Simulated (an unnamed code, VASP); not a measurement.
# Cross-check of SnO2 between VASP and the unnamed code

Aim: how closely do two programs agree when they are given the same cell, functional and k mesh? The cell is taken from a series of runs on this material, whose earlier steps may have relaxed, scaled, displaced or heated it; both programs get it as it stands.

Calculated with the unnamed code; plane waves, with VASP 6.6.1 beside it; PBEsol.

### Step 1. The starting structure

Symmetry: Pbcn, No. 60, orthorhombic system. Conventional cell: a = 4.743 Å, b = 5.750 Å, c = 5.247 Å, α = 90.00°, β = 90.00°, γ = 90.00°. Nearest to Sn lie 6 O at 2.04 to 2.11 Å. Nearest to O lie 3 Sn at 2.04 to 2.11 Å. Farther neighbours and most contacts between anions are not listed.

Structure file:

```cif
data_structure
_symmetry_space_group_name_H-M 'P 1'
_symmetry_Int_Tables_number 1
_cell_length_a 4.7425
_cell_length_b 5.7500
_cell_length_c 5.2474
_cell_angle_alpha 90.000
_cell_angle_beta 90.000
_cell_angle_gamma 90.000
_cell_volume 143.10
loop_
_atom_site_label
_atom_site_type_symbol
_atom_site_fract_x
_atom_site_fract_y
_atom_site_fract_z
_atom_site_occupancy
Sn1 Sn 0.50000 0.66643 0.75000 1
Sn2 Sn 0.00000 0.83357 0.25000 1
Sn3 Sn 0.50000 0.33357 0.25000 1
Sn4 Sn 0.00000 0.16643 0.75000 1
O5 O 0.73086 0.60557 0.07772 1
O6 O 0.23086 0.89443 0.92228 1
O7 O 0.76914 0.89443 0.57772 1
O8 O 0.26914 0.60557 0.42228 1
O9 O 0.73086 0.39443 0.57772 1
O10 O 0.23086 0.10557 0.42228 1
O11 O 0.76914 0.10557 0.07772 1
O12 O 0.26914 0.39443 0.92228 1
```

### Step 2. VASP: zone-centre phonons, PBEsol

Second derivatives magnify differences that forces hide, and they need a tight electronic threshold.

Lines of VASP's logs that name or quote its potential files are left out.

Contents of INCAR:

```
SYSTEM = SnO2
PREC = Accurate
ENCUT = 600
EDIFF = 1E-08
NELM = 120
ISMEAR = 0
SIGMA = 0.01
LREAL = .FALSE.
ALGO = Normal
GGA = PS
NBANDS = 64
LORBIT = 11
LWAVE = .FALSE.
LCHARG = .FALSE.
ISIF = 2
IBRION = 8
LEPSILON = .TRUE.
LASPH = .TRUE.
GGA_COMPAT = .FALSE.
EFERMI = MIDGAP
KPAR = 2
```

Contents of POSCAR:

```
SnO2
1.0
    4.7425310751      0.0000000000      0.0000000000
    0.0000000000      5.7500139114      0.0000000000
    0.0000000000      0.0000000000      5.2474475284
Sn O
4 8
Direct
    0.5000000000      0.6664279373      0.7500000000
    0.0000000000      0.8335720627      0.2500000000
    0.5000000000      0.3335720627      0.2500000000
    0.0000000000      0.1664279373      0.7500000000
    0.7308642067      0.6055684364      0.0777189199
    0.2308642067      0.8944315636      0.9222810801
    0.7691357933      0.8944315636      0.5777189199
    0.2691357933      0.6055684364      0.4222810801
    0.7308642067      0.3944315636      0.5777189199
    0.2308642067      0.1055684364      0.4222810801
    0.7691357933      0.1055684364      0.0777189199
    0.2691357933      0.3944315636      0.9222810801
```

Contents of KPOINTS:

```
Automatic mesh
0
Gamma
6 4 4
0 0 0
```

Potentials, in the order of the species: Sn_d and O (PBE family, release 64).

On the command line:

```bash
$ mpirun -np 2 vasp_std
```

Numbers of over 12 decimals in the logs are rounded to 6 here.

The program printed:

```text
[banner, memory and clock lines left out]
running    2 mpi-ranks, on    1 nodes
 distrk:  each k-point on    1 cores,    2 groups
 distr:  one band on    1 cores,    1 groups

 POSCAR found type information on POSCAR SnO
 POSCAR found :  2 types and      12 ions
|                                                                             |
|               ----> ADVICE to this user running VASP <----                  |
|                                                                             |
|     You enforced a specific xc type in the INCAR file but a different       |
|     [... a line on the potential file left out ...]
|     I HOPE YOU KNOW WHAT YOU ARE DOING!                                     |
|                                                                             |

 LDA part: xc-table for (Slater+PW92), standard interpolation
 POSCAR, INCAR and KPOINTS ok, starting setup
 FFT: planning ... GRIDC
 FFT: planning ... GRID_SOFT
 FFT: planning ... GRID
 WAVECAR not read
 entering main loop
       N       E                     dE             d eps       ncg     rms          rms(c)
DAV:   1     0.169686358745E+04    0.16969E+04   -0.52532E+04  5304   0.283E+03
DAV:   2     0.293549858522E+03   -0.14033E+04   -0.13294E+04  4760   0.863E+02
DAV:   3    -0.581263969956E+02   -0.35168E+03   -0.34158E+03  5064   0.298E+02
DAV:   4    -0.891271819818E+02   -0.31001E+02   -0.30651E+02  5744   0.970E+01
DAV:   5    -0.900481867331E+02   -0.92100E+00   -0.91751E+00  5440   0.172E+01    0.208E+01
DAV:   6    -0.791039063133E+02    0.10944E+02   -0.36761E+01  7384   0.678E+01    0.793E+00
DAV:   7    -0.792961782314E+02   -0.19227E+00   -0.43819E+00  5176   0.866E+00    0.459E+00
DAV:   8    -0.792231934823E+02    0.72985E-01   -0.66256E-01  6336   0.553E+00    0.118E+00
DAV:   9    -0.791849885208E+02    0.38205E-01   -0.19917E-01  6912   0.465E+00    0.235E-01
DAV:  10    -0.791857016818E+02   -0.71316E-03   -0.15411E-02  6952   0.960E-01    0.785E-02
DAV:  11    -0.791858614033E+02   -0.15972E-03   -0.10770E-03  6568   0.268E-01    0.228E-02
DAV:  12    -0.791858726363E+02   -0.11233E-04   -0.87444E-05  5784   0.583E-02    0.208E-02
DAV:  13    -0.791858669236E+02    0.57127E-05   -0.33753E-05  7216   0.551E-02    0.286E-03
DAV:  14    -0.791858665666E+02    0.35696E-06   -0.37609E-06  5192   0.986E-03    0.285E-03
DAV:  15    -0.791858667855E+02   -0.21889E-06   -0.15927E-07  5712   0.211E-03    0.112E-03
DAV:  16    -0.791858668502E+02   -0.64654E-07   -0.17520E-08  3408   0.116E-03    0.499E-04
DAV:  17    -0.791858669020E+02   -0.51841E-07   -0.16068E-08  3400   0.625E-04    0.924E-05
DAV:  18    -0.791858669140E+02   -0.12020E-07   -0.32935E-09  3152   0.377E-04    0.154E-05
DAV:  19    -0.791858669157E+02   -0.17062E-08   -0.13008E-09  3144   0.202E-04
   1 F= -.79185867E+02 E0= -.79185867E+02  d E =0.000000E+00
 Linear response reoptimize wavefunctions to high precision
DAV:   1    -0.791858669125E+02    0.32778E-08   -0.31208E-10  3144   0.130E-04
DAV:   2    -0.791858669123E+02    0.15280E-09   -0.10192E-10  3152   0.555E-05
DAV:   3    -0.791858669123E+02   -0.14552E-10   -0.34950E-11  3112   0.441E-05
 Linear response G [H, r] |phi>, progress :
  Direction:   1
       N       E                     dE             d eps       ncg     rms
RMM:   1    -0.252892868961E+03   -0.25289E+03    0.31108E+03  5601   0.349E+02
RMM:   2    -0.326748789292E+03   -0.73856E+02   -0.21200E+02  8374   0.681E+01
RMM:   3    -0.329274795626E+03   -0.25260E+01   -0.14053E+01  8803   0.160E+01
RMM:   4    -0.329435709539E+03   -0.16091E+00   -0.10093E+00  9164   0.402E+00
RMM:   5    -0.329455599522E+03   -0.19890E-01   -0.18527E-01  9135   0.138E+00
RMM:   6    -0.329457389319E+03   -0.17898E-02   -0.36902E-02  9378   0.489E-01
RMM:   7    -0.329457761584E+03   -0.37227E-03   -0.81432E-03  9387   0.192E-01
RMM:   8    -0.329457884777E+03   -0.12319E-03   -0.26357E-03  9735   0.775E-02
RMM:   9    -0.329457842481E+03    0.42296E-04   -0.20653E-04  9868   0.358E-02
RMM:  10    -0.329457846895E+03   -0.44139E-05   -0.27524E-04 10062   0.223E-02
RMM:  11    -0.329457844722E+03    0.21725E-05    0.11900E-04 10198   0.174E-02
RMM:  12    -0.329457824418E+03    0.20304E-04    0.11854E-04 10373   0.159E-02
RMM:  13    -0.329457835275E+03   -0.10856E-04   -0.37159E-04 10350   0.155E-02
RMM:  14    -0.329457821404E+03    0.13870E-04    0.64928E-05 10365   0.153E-02
RMM:  15    -0.329457828225E+03   -0.68207E-05   -0.25244E-04 10369   0.152E-02
 Linear response G [H, r] |phi>, progress :
  Direction:   2
       N       E                     dE             d eps       ncg     rms
 LRF_COMMUTATOR internal error: the vector H(1)-e(1) S(1) |phi(0)> is not orthog
 onal to |phi(0)> (-1.329613589555953E-004,-2.784057706595178E-014)
 LRF_COMMUTATOR internal error: the vector H(1)-e(1) S(1) |phi(0)> is not orthog
[...]
RMM:  16    -0.215299919914E+00    0.34866E-08   -0.31418E-06 15126   0.190E-04    0.124E-07
RMM:  17    -0.215299914269E+00    0.56453E-08   -0.32067E-06 15197   0.189E-04    0.572E-08
 first order change of Fermi-energy   0.14328E-04
 force on displaced ion       1 direction 1 : -20.880   0.001   1.274
 Born effective charge ion    1 direction 1 :   4.121  -0.000  -0.042
 Linear response progress:
  Degree of freedom:   2/  6
[...]
RMM:  12    -0.217720937917E+00   -0.11998E-06    0.20136E-06 14565   0.209E-04    0.318E-06
RMM:  13    -0.217720935935E+00    0.19819E-08    0.21430E-06 14943   0.202E-04    0.105E-06
RMM:  14    -0.217720858049E+00    0.77886E-07    0.28529E-06 15227   0.198E-04    0.596E-07
RMM:  15    -0.217720898270E+00   -0.40221E-07    0.25320E-06 15011   0.196E-04    0.329E-07
RMM:  16    -0.217720879270E+00    0.19000E-07    0.27337E-06 15086   0.195E-04    0.134E-07
RMM:  17    -0.217720924541E+00   -0.45270E-07    0.21609E-06 15211   0.195E-04    0.850E-08
 first order change of Fermi-energy   0.43886E-05
 force on displaced ion       1 direction 3 :   1.277  -0.002 -25.778
 Born effective charge ion    1 direction 3 :  -0.207   0.000   4.369
 Linear response progress:
  Degree of freedom:   4/  6
       N       E                     dE             d eps       ncg     rms          rms(c)
RMM:   1    -0.380253315452E+00   -0.38025E+00    0.23228E-01 13825   0.234E+00
RMM:   2    -0.366659161576E+00    0.13594E-01   -0.10104E-02 10508   0.714E-01    0.169E-01
RMM:   3    -0.368515237112E+00   -0.18561E-02   -0.20414E-03 12272   0.207E-01    0.892E-02
RMM:   4    -0.369846287884E+00   -0.13311E-02   -0.61648E-04 12526   0.981E-02    0.243E-02
RMM:   5    -0.369989734021E+00   -0.14345E-03   -0.26621E-05 12633   0.214E-02    0.125E-02
RMM:   6    -0.369993726642E+00   -0.39926E-05   -0.25936E-06 11793   0.951E-03    0.202E-03
RMM:   7    -0.369987836573E+00    0.58901E-05   -0.42131E-09 12697   0.314E-03    0.872E-04
RMM:   8    -0.369985083119E+00    0.27535E-05    0.25799E-07 12134   0.120E-03    0.397E-04
RMM:   9    -0.369983355290E+00    0.17278E-05    0.31244E-07 13071   0.638E-04    0.125E-04
RMM:  10    -0.369983443813E+00   -0.88523E-07    0.51142E-07 12963   0.348E-04    0.488E-05
RMM:  11    -0.369983466988E+00   -0.23175E-07    0.38066E-07 13988   0.259E-04    0.127E-05
RMM:  12    -0.369983442306E+00    0.24682E-07    0.26521E-07 14152   0.231E-04    0.549E-06
RMM:  13    -0.369983456989E+00   -0.14684E-07    0.34080E-07 14476   0.221E-04    0.188E-06
RMM:  14    -0.369983460140E+00   -0.31506E-08    0.30071E-07 14665   0.218E-04    0.937E-07
RMM:  15    -0.369983457217E+00    0.29231E-08    0.22283E-07 14754   0.216E-04    0.326E-07
RMM:  16    -0.369983457446E+00   -0.22925E-09    0.27853E-07 14236   0.215E-04    0.168E-07
RMM:  17    -0.369983458362E+00   -0.91634E-09    0.22376E-07 14327   0.215E-04    0.726E-08
 first order change of Fermi-energy  -0.29095E-01
 force on displaced ion       5 direction 1 : -13.328  -6.740  -5.385
 Born effective charge ion    5 direction 1 :  -2.064  -0.637  -0.398
 Linear response progress:
  Degree of freedom:   5/  6
       N       E                     dE             d eps       ncg     rms          rms(c)
RMM:   1    -0.381474076830E+00   -0.38147E+00    0.24335E-01 13953   0.234E+00
RMM:   2    -0.368285056394E+00    0.13189E-01   -0.95180E-03 10496   0.699E-01    0.167E-01
RMM:   3    -0.370027346861E+00   -0.17423E-02   -0.20918E-03 12336   0.208E-01    0.859E-02
RMM:   4    -0.371102457012E+00   -0.10751E-02   -0.49993E-04 12616   0.910E-02    0.309E-02
RMM:   5    -0.371431824157E+00   -0.32937E-03   -0.37491E-05 12660   0.264E-02    0.129E-02
RMM:   6    -0.371433334198E+00   -0.15100E-05   -0.18874E-06 11797   0.963E-03    0.263E-03
RMM:   7    -0.371430992153E+00    0.23420E-05   -0.63481E-07 12814   0.324E-03    0.906E-04
RMM:   8    -0.371428571365E+00    0.24208E-05   -0.73084E-07 11928   0.126E-03    0.476E-04
RMM:   9    -0.371425595324E+00    0.29760E-05   -0.33475E-07 12691   0.712E-04    0.121E-04
RMM:  10    -0.371425854448E+00   -0.25912E-06   -0.52508E-07 13449   0.349E-04    0.500E-05
RMM:  11    -0.371425849490E+00    0.49576E-08   -0.51177E-07 13933   0.256E-04    0.160E-05
RMM:  12    -0.371425829788E+00    0.19702E-07   -0.70530E-07 14093   0.230E-04    0.614E-06
RMM:  13    -0.371425833465E+00   -0.36770E-08   -0.50796E-07 14410   0.221E-04    0.179E-06
RMM:  14    -0.371425830074E+00    0.33907E-08   -0.65727E-07 14680   0.218E-04    0.853E-07
RMM:  15    -0.371425829297E+00    0.77699E-09   -0.42297E-07 14766   0.216E-04    0.362E-07
RMM:  16    -0.371425828436E+00    0.86158E-09   -0.62174E-07 14285   0.216E-04    0.179E-07
RMM:  17    -0.371425828210E+00    0.22536E-09   -0.51447E-07 14421   0.215E-04    0.935E-08
 first order change of Fermi-energy   0.31142E-01
 force on displaced ion       5 direction 2 :  -6.737 -13.251   0.529
 Born effective charge ion    5 direction 2 :  -0.558  -2.148   0.112
 Linear response progress:
  Degree of freedom:   6/  6
       N       E                     dE             d eps       ncg     rms          rms(c)
RMM:   1    -0.379768623618E+00   -0.37977E+00    0.25833E-01 13924   0.236E+00
RMM:   2    -0.366538145058E+00    0.13230E-01   -0.86517E-03 10473   0.720E-01    0.168E-01
RMM:   3    -0.368383084464E+00   -0.18449E-02   -0.21656E-03 12197   0.211E-01    0.878E-02
RMM:   4    -0.369600497272E+00   -0.12174E-02   -0.60854E-04 12572   0.100E-01    0.261E-02
RMM:   5    -0.369767601497E+00   -0.16710E-03   -0.17049E-05 12676   0.226E-02    0.136E-02
RMM:   6    -0.369762978630E+00    0.46229E-05   -0.26923E-06 11725   0.102E-02    0.196E-03
RMM:   7    -0.369759282430E+00    0.36962E-05   -0.60036E-07 12739   0.325E-03    0.898E-04
RMM:   8    -0.369755977106E+00    0.33053E-05   -0.96303E-07 12055   0.123E-03    0.418E-04
RMM:   9    -0.369753815348E+00    0.21618E-05   -0.76814E-07 12936   0.668E-04    0.127E-04
RMM:  10    -0.369754041573E+00   -0.22622E-06   -0.59056E-07 13111   0.341E-04    0.582E-05
RMM:  11    -0.369754063437E+00   -0.21865E-07   -0.93066E-07 13890   0.253E-04    0.149E-05
RMM:  12    -0.369754017774E+00    0.45664E-07   -0.78539E-07 14273   0.226E-04    0.630E-06
RMM:  13    -0.369754030385E+00   -0.12611E-07   -0.77941E-07 14545   0.216E-04    0.199E-06
RMM:  14    -0.369754034807E+00   -0.44227E-08   -0.88979E-07 14747   0.213E-04    0.901E-07
RMM:  15    -0.369754032205E+00    0.26025E-08   -0.76491E-07 14784   0.212E-04    0.363E-07
RMM:  16    -0.369754032097E+00    0.10773E-09   -0.79383E-07 14291   0.211E-04    0.175E-07
RMM:  17    -0.369754031704E+00    0.39265E-09   -0.81609E-07 14397   0.211E-04    0.826E-08
 first order change of Fermi-energy   0.12194E-01
 force on displaced ion       5 direction 3 :  -5.386   0.531 -14.044
 Born effective charge ion    5 direction 3 :  -0.464   0.003  -2.191
 Born effective charges drift removed
 Linear response finished
```

Hardware: 2 MPI ranks of Intel Xeon Platinum 8488C (Sapphire Rapids), shared host.

[end of part 1 of 3]

[Lines on the potential files, build, host, timing and source positions are cut from VASP's logs without a mark.]

[Logs are printed without paths, hosts, clocks, repeated set-up lines and the standing remarks that a program may print on its own settings, such as how far it seeks lower states.]

[Hosts, paths, dates, database ids (printed as entryN), source tags and the programs' standing remarks are cut or masked in the printed files.]

[VASP runs that did not converge can be left out without a line of their own.]
